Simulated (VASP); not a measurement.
# Si (Fmmm) in VASP: settings compared, part 2 of 2

VASP 6.6.1. Earlier steps stand in the parts before.

## (3) Single point, revPBE

File INCAR:

```
SYSTEM = Si
  PREC = Accurate
  ENCUT = 520
  EDIFF = 1E-7
  ISMEAR = 1
  SIGMA = 0.1
  LREAL = .FALSE.
  LASPH = .TRUE.
  NELM = 60
  ALGO = Normal
  ISIF = 2
  LWAVE = .FALSE.
  LCHARG = .FALSE.
  GGA = RE
  NBANDS = 16
```

File KPOINTS:

```
Automatic mesh
0
G
  7 7 7
  0 0 0
```

File POSCAR:

```
Si
1.0
    0.0000000000      2.6598984800      4.6432435400
    2.4222677700      0.0000000000      4.6432435400
    2.4222677700      2.6598984800      0.0000000000
Si
4
Direct
    0.7273942801      0.2726057199      0.7273942801
    0.2726057199      0.7273942801      0.2726057199
    0.7797693000      0.7797693000      0.2202307000
    0.2202307000      0.2202307000      0.7797693000
```

Potentials or basis: VASP PAW PBE potentials, release 64 (Si).

Run with:

```
$ cat potpaw_PBE.64/Si/POTCAR > POTCAR
$ mpirun -np 1 vasp_std > vasp.out
```

OUTCAR:

```text
SYSTEM = Si
   PREC = Accurate
   ENCUT = 520
   EDIFF = 1E-7
   ISMEAR = 1
   LREAL = .FALSE.
   LASPH = .TRUE.
   NELM = 60
   ISIF = 2
   GGA = RE

 ion  position               nearest neighbor table
   1  0.727  0.273  0.727-   2 2.42   2 2.43   2 2.43   3 2.51   4 2.51   3 2.87   4 2.87   2 2.90

   2  0.273  0.727  0.273-   1 2.42   1 2.43   1 2.43   3 2.51   4 2.51   4 2.87   3 2.87   1 2.90

   3  0.780  0.780  0.220-   4 2.48   4 2.48   1 2.51   2 2.51   4 2.72   4 2.72   2 2.87   1 2.87

   4  0.220  0.220  0.780-   3 2.48   3 2.48   1 2.51   2 2.51   3 2.72   3 2.72   2 2.87   1 2.87

  LATTYP: Found a face centered orthorhombic cell.
 ALAT       =     4.8445355400
 B/A-ratio  =     1.0981025768
 C/A-ratio  =     1.9168993608

  Lattice vectors:

 A1 = (   0.0000000000,   2.6598984800,   4.6432435400)
 A2 = (   2.4222677700,   0.0000000000,   4.6432435400)
 A3 = (   2.4222677700,   2.6598984800,   0.0000000000)

Analysis of symmetry for initial positions (statically):
=====================================================================
 Subroutine PRICEL returns:
 Original cell was already a primitive cell.

 Routine SETGRP: Setting up the symmetry group for a
 face centered orthorhombic supercell.

 Subroutine GETGRP returns: Found  8 space group operations
 (whereof  8 operations were pure point group operations)
 out of a pool of  8 trial point group operations.

The static configuration has the point symmetry D_2h.

Analysis of symmetry for dynamics (positions and initial velocities):
=====================================================================
 Subroutine PRICEL returns:
 Original cell was already a primitive cell.

 Routine SETGRP: Setting up the symmetry group for a
 face centered orthorhombic supercell.

 Subroutine GETGRP returns: Found  8 space group operations
 (whereof  8 operations were pure point group operations)
 out of a pool of  8 trial point group operations.

The dynamic configuration has the point symmetry D_2h.

 Subroutine INISYM returns: Found  8 space group operations
 (whereof  8 operations are pure point group operations),
 and found     1 'primitive' translations

----------------------------------------------------------------------------------------

                                     Primitive cell

  volume of cell :      59.8327

  direct lattice vectors                    reciprocal lattice vectors
     0.000000000  2.659898480  4.643243540    -0.206418137  0.187977099  0.107683346
     2.422267770  0.000000000  4.643243540     0.206418137 -0.187977099  0.107683346
     2.422267770  2.659898480  0.000000000     0.206418137  0.187977099 -0.107683346

  length of vectors
     5.351146652  5.237088096  3.597560434     0.299231582  0.299231582  0.299231582

  position of ions in fractional coordinates (direct lattice)
     0.727394280  0.272605720  0.727394280
     0.272605720  0.727394280  0.272605720
     0.779769300  0.779769300  0.220230700
     0.220230700  0.220230700  0.779769300

  ion indices of the primitive-cell ions
   primitive index   ion index
                 1           1
                 2           2
                 3           3
                 4           4

[... 25 lines left out ...]

 Following reciprocal coordinates:
            Coordinates               Weight
  0.000000  0.000000  0.000000      1.000000
  0.142857 -0.000000  0.000000      8.000000
  0.285714 -0.000000  0.000000      8.000000
  0.428571  0.000000  0.000000      8.000000
  0.142857  0.142857  0.000000      2.000000
  0.285714  0.142857 -0.000000      8.000000
[... 16 lines left out ...]
  0.000000  0.142857  0.142857      2.000000
  0.285714  0.142857  0.142857      4.000000
 [... further k-points ...]
   k-points           NKPTS =     64   k-points in BZ     NKDIM =     64   number of bands    NBANDS=     16
   number of dos      NEDOS =    301   number of ions     NIONS =      4
   total plane-waves  NPLWV =  44800
   dimension x,y,z NGX =    40 NGY =   40 NGZ =   28
   dimension x,y,z NGXF=    80 NGYF=   80 NGZF=   56
   ions per type =               4
   NGX,Y,Z   is equivalent  to a cutoff of  12.43, 12.70, 12.94 a.u.
   NGXF,Y,Z  is equivalent  to a cutoff of  24.85, 25.40, 25.88 a.u.
 SYSTEM =  Si
   PREC   = accura    normal or accurate (medium, high low for compatibility)
   ISTART =      0    job   : 0-new  1-cont  2-samecut
   ICHARG =      2    charge: 1-file 2-atom 10-const
   ISPIN  =      1    spin polarized calculation?
   LNONCOLLINEAR =      F non collinear calculations
   LSORBIT =      F    spin-orbit coupling
   LASPH  =      T    aspherical Exc in radial PAW
   ENCUT  =  520.0 eV  38.22 Ry    6.18 a.u.   9.95  9.74  6.69*2*pi/ulx,y,z
   NELM   =     60;   NELMIN=  2; NELMDL= -5     # of ELM steps
   EDIFF  = 0.1E-06   stopping-criterion for ELM
   LREAL  =      F    real-space projection
   EDIFFG = 0.1E-05   stopping-criterion for IOM
   NSW    =      0    number of steps for IOM
   IBRION =     -1    ionic relax: 0-MD 1-quasi-New 2-CG
   NFREE  =      0    steps in history (QN), initial steepest desc. (CG)
   ISIF   =      2    stress and relaxation
   ISYM   =      2    0-nonsym 1-usesym 2-fastsym
   POTIM  = 0.5000    time-step for ionic-motion
   TEBEG  =    0.0;   TEEND  =   0.0 temperature during run
   PSTRESS=    0.0 pullay stress
   NELECT =      16.0000    total number of electrons
   NUPDOWN=      -1.0000    fix difference up-down
   EMIN   =  10.00;   EMAX   =-10.00  energy-range for DOS
   EFERMI =   0.00;   METHOD = LEGACY
   ISMEAR =     1;   SIGMA  =   0.10  broadening in eV -4-tet -1-fermi 0-gaus
   EFERMI_NEDOS =   21; number of points for ismear=-14 and -15
   IALGO  =     38    algorithm
   IMIX   =      4    mixing-type and parameters
     AMIX     =   0.40;   BMIX     =  1.00
     AMIX_MAG =   1.60;   BMIX_MAG =  1.00
  volume/ion in A,a.u.               =      14.96       100.94
  Fermi-wavevector in a.u.,A,eV,Ry     =   1.054715  1.993123 15.135454  1.112424
  Thomas-Fermi vector in A             =   2.189886
   LORBIT       =      0    0 simple, 1 ext, 2 COOP (PROOUT), +10 PAW based schemes
   GGA     = RE    functional components
   LHFCALC =     F    Hartree Fock is set to
   AEXX    =    0.0000 exact exchange contribution
   IVDW    =     0    specifies the selected vdW correction
   LEPSILON=     F    determine dielectric tensor
   LRPA    =     F    only Hartree local field effects (RPA)
 non-spin polarized calculation
 Methfessel and Paxton  Order N= 1 SIGMA  =   0.10
  energy-cutoff  :      520.00
  volume of cell :       59.83
 maximum number of plane-waves:      1626
   NGX = 19   NGY = 19   NGZ = 13

 number of electron      16.0000000 magnetization

 Free energy of the ion-electron system (eV)
  ---------------------------------------------------
  ext. energy  EPLUGINS =         0.00000000
  ---------------------------------------------------
  free energy    TOTEN  =       -19.55953961 eV

  energy without entropy =      -19.55888746  energy(sigma->0) =      -19.55932223

 E-fermi :   9.4451     XC(G=0): -10.9698

 val. band max:        9.4207427245   @ k =  -0.4286   0.1429   0.1429
 cond. band min:       9.4475923583   @ k =   0.4286  -0.1429   0.2857
 fundamental gap:      0.0268496338
 Fermi energy:         9.4450806509

 k-point     1 :       0.0000    0.0000    0.0000
  band No.  band energies     occupation
      1      -4.4684      2.00000
      2       1.6688      2.00000
      3       2.5858      2.00000
      4       6.7003      2.00000
      5       7.1494      2.00000
      6       7.1711      2.00000
[... 433 lines left out ...]
      3       3.9955      2.00000
      4       4.7092      2.00000
      5       5.5280      2.00000
      6       6.0396      2.00000
[... 8 lines left out ...]
     15      17.3728      0.00000
     16      17.4630      0.00000

 [... further k-points ...]

------------------------ aborting loop because EDIFF is reached ----------------------------------------

  FORCE on cell =-STRESS in cart. coord.  units (eV):
  Direction    XX          YY          ZZ          XY          YZ          ZX
  --------------------------------------------------------------------------------------
  -------------------------------------------------------------------------------------
  Total        1.7687715      1.5876416      1.0753862      0.0000000      0.0000000      0.0000000
  in kB       47.3634855     42.5132564     28.7962800      0.0000000      0.0000000      0.0000000
  external PRESSURE =      39.5576740 kB  Pullay stress =       0.0000000 kB

 VOLUME and BASIS-vectors are now :
 -----------------------------------------------------------------------------
  energy-cutoff  :      520.00
  volume of cell :       59.83
      direct lattice vectors                 reciprocal lattice vectors
     0.000000000  2.659898480  4.643243540    -0.206418137  0.187977099  0.107683346
     2.422267770  0.000000000  4.643243540     0.206418137 -0.187977099  0.107683346
     2.422267770  2.659898480  0.000000000     0.206418137  0.187977099 -0.107683346

 POSITION                                       TOTAL-FORCE (eV/Angst)
 -----------------------------------------------------------------------------------
      2.42227      3.86959      4.64324         0.000000      0.033561      0.000000
      2.42227      1.45021      4.64324         0.000000     -0.033561      0.000000
      2.42227      2.65990      7.24132         0.000000     -0.000000     -0.148403
      2.42227      2.65990      2.04517         0.000000     -0.000000      0.148403
 -----------------------------------------------------------------------------------
    total drift:                               -0.000000      0.000000     -0.000000

  FREE ENERGIE OF THE ION-ELECTRON SYSTEM (eV)
  ---------------------------------------------------
  free  energy   TOTEN  =       -19.5595396080 eV

  energy  without entropy=      -19.5588874641  energy(sigma->0) =      -19.55932223
```

OSZICAR:

```text
N       E                     dE             d eps       ncg     rms          rms(c)
DAV:   1     0.210968861063E+02    0.21097E+02   -0.62256E+03  2048   0.849E+02
DAV:   2    -0.183579809013E+02   -0.39455E+02   -0.36259E+02  2736   0.121E+02
DAV:   3    -0.195996317540E+02   -0.12417E+01   -0.12305E+01  2800   0.188E+01
DAV:   4    -0.196072876063E+02   -0.76559E-02   -0.76477E-02  2592   0.195E+00
DAV:   5    -0.196073482620E+02   -0.60656E-04   -0.60652E-04  2864   0.150E-01    0.705E+00
DAV:   6    -0.195734936984E+02    0.33855E-01   -0.23158E-02  2712   0.996E-01    0.414E+00
DAV:   7    -0.195597396014E+02    0.13754E-01   -0.27690E-02  2656   0.962E-01    0.346E-01
DAV:   8    -0.195595329767E+02    0.20662E-03   -0.21899E-03  2656   0.292E-01    0.239E-01
DAV:   9    -0.195595411647E+02   -0.81881E-05   -0.22748E-04  2640   0.102E-01    0.686E-02
DAV:  10    -0.195595412779E+02   -0.11313E-06   -0.93519E-06  2800   0.191E-02    0.251E-02
DAV:  11    -0.195595399835E+02    0.12944E-05   -0.20407E-06  2704   0.892E-03    0.678E-03
DAV:  12    -0.195595398114E+02    0.17213E-06   -0.36656E-07  2456   0.340E-03    0.394E-03
DAV:  13    -0.195595396445E+02    0.16690E-06   -0.19538E-08  1552   0.938E-04    0.127E-03
DAV:  14    -0.195595396080E+02    0.36459E-07   -0.51409E-09  1384   0.406E-04
   1 F= -.19559540E+02 E0= -.19559322E+02  d E =-.652144E-03
```

stdout:

```text
POSCAR found type information on POSCAR Si
 POSCAR found :  1 types and       4 ions
 scaLAPACK will be used
 -----------------------------------------------------------------------------
|                                                                             |
|                                                                             |
|     You enforced a specific xc type in the INCAR file but a different       |
|     I HOPE YOU KNOW WHAT YOU ARE DOING!                                     |
|                                                                             |
 -----------------------------------------------------------------------------

 LDA part: xc-table for (Slater+PW92), standard interpolation
 POSCAR, INCAR and KPOINTS ok, starting setup
 FFT: planning ... GRIDC
 FFT: planning ... GRID_SOFT
 FFT: planning ... GRID
 WAVECAR not read
 entering main loop
```

Wall time 85 s (1 thread of AMD EPYC 7R43 (Zen 3), shared host); peak memory 0.17 GiB.

What came out:

- Free energy: -19.5595 eV
- Pressure: 4.0 GPa
- Largest force: 0.148 eV/Å
- Band gap on the k mesh: none (metal or under the smearing width)

Forces in eV/Å, atoms in the order of the input:
```
Si   0.000  0.034  0.000
Si   0.000 -0.034  0.000
Si   0.000  0.000 -0.148
Si   0.000  0.000  0.148
```

Caveat: the PAW data sets were made with another functional, which shifts forces and pressure a little.

## (4) Single point, r2SCAN

POSCAR is that of step 3.

File INCAR.step1:

```
SYSTEM = Si
ALGO = Normal
EDIFF = 1E-4
ENCUT = 520
GGA = PE
ISMEAR = 1
LASPH = .TRUE.
LCHARG = .FALSE.
LREAL = .FALSE.
LWAVE = .TRUE.
NBANDS = 16
NELM = 80
PREC = Accurate
SIGMA = 0.1
```

File INCAR.step2:

```
SYSTEM = Si
ALGO = Normal
EDIFF = 1E-6
ENCUT = 520
ISIF = 2
ISMEAR = 1
ISTART = 1
LASPH = .TRUE.
LCHARG = .FALSE.
LMIXTAU = .TRUE.
LREAL = .FALSE.
LWAVE = .FALSE.
METAGGA = R2SCAN
NBANDS = 16
NELM = 80
PREC = Accurate
SIGMA = 0.1
```

File KPOINTS:

```
k-points
0
G
  7 7 7
  0 0 0
```

Run with:

```
$ cat potpaw_PBE.64/Si/POTCAR > POTCAR
$ cp INCAR.step1 INCAR
$ mpirun -np 1 vasp_std > vasp.out
$ cp INCAR.step2 INCAR
$ mpirun -np 1 vasp_std > vasp.out
```

Wall time 4.8 min (1 thread of AMD EPYC 7R43 (Zen 3), shared host); peak memory 0.19 GiB.

Results (log left out):

- Free energy: -33.3415 eV
- Pressure: 2.2 GPa
- Largest force: 0.105 eV/Å
- Band gap on the k mesh: none (metal or under the smearing width)

Forces on the atoms (eV/Å):
```
Si   0.000  0.062  0.000
Si   0.000 -0.062  0.000
Si   0.000  0.000 -0.105
Si   0.000  0.000  0.105
```

Stress tensor (GPa, compression positive):
```
2.72 0.00 0.00
0.00 2.40 0.00
0.00 0.00 1.62
```

Levels at points of the mesh, in eV from the Fermi level:
| k point | band 6 | band 7 | band 8 | band 9 | band 10 | band 11 |
| --- | --- | --- | --- | --- | --- | --- |
| (0.00, 0.00, 0.00) | -2.48 | -2.11 | -1.87 | -1.33 | 1.46 | 2.08 |

Caveat: the PAW data sets were made with another functional, which shifts forces and pressure a little.

## (5) Overview

```csv
level,gap on the mesh (eV),pressure (GPa),largest force (eV/Å)
BLYP,none,10.7,0.04
revPBE,none,4.0,0.15
r2SCAN,none,2.2,0.11
```

Alike in all rows: task single point; potentials or basis VASP PAW PBE potentials, release 64 (Si); no spin polarisation; cell as given; k mesh 7 × 7 × 7; cutoff (eV) 520; smearing methfessel-paxton 0.1 eV.

Every run on the cell as given and a fine mesh finds a metal. The pressure there spans 2.2 GPa (r2SCAN) to 10.7 GPa (BLYP); a positive pressure means that this level wants a larger cell, a negative one a smaller.

Caveats: the PAW data sets were made with another functional, which shifts forces and pressure a little.

Total energies depend on the potentials used, so only differences within one code and one set of settings carry meaning.
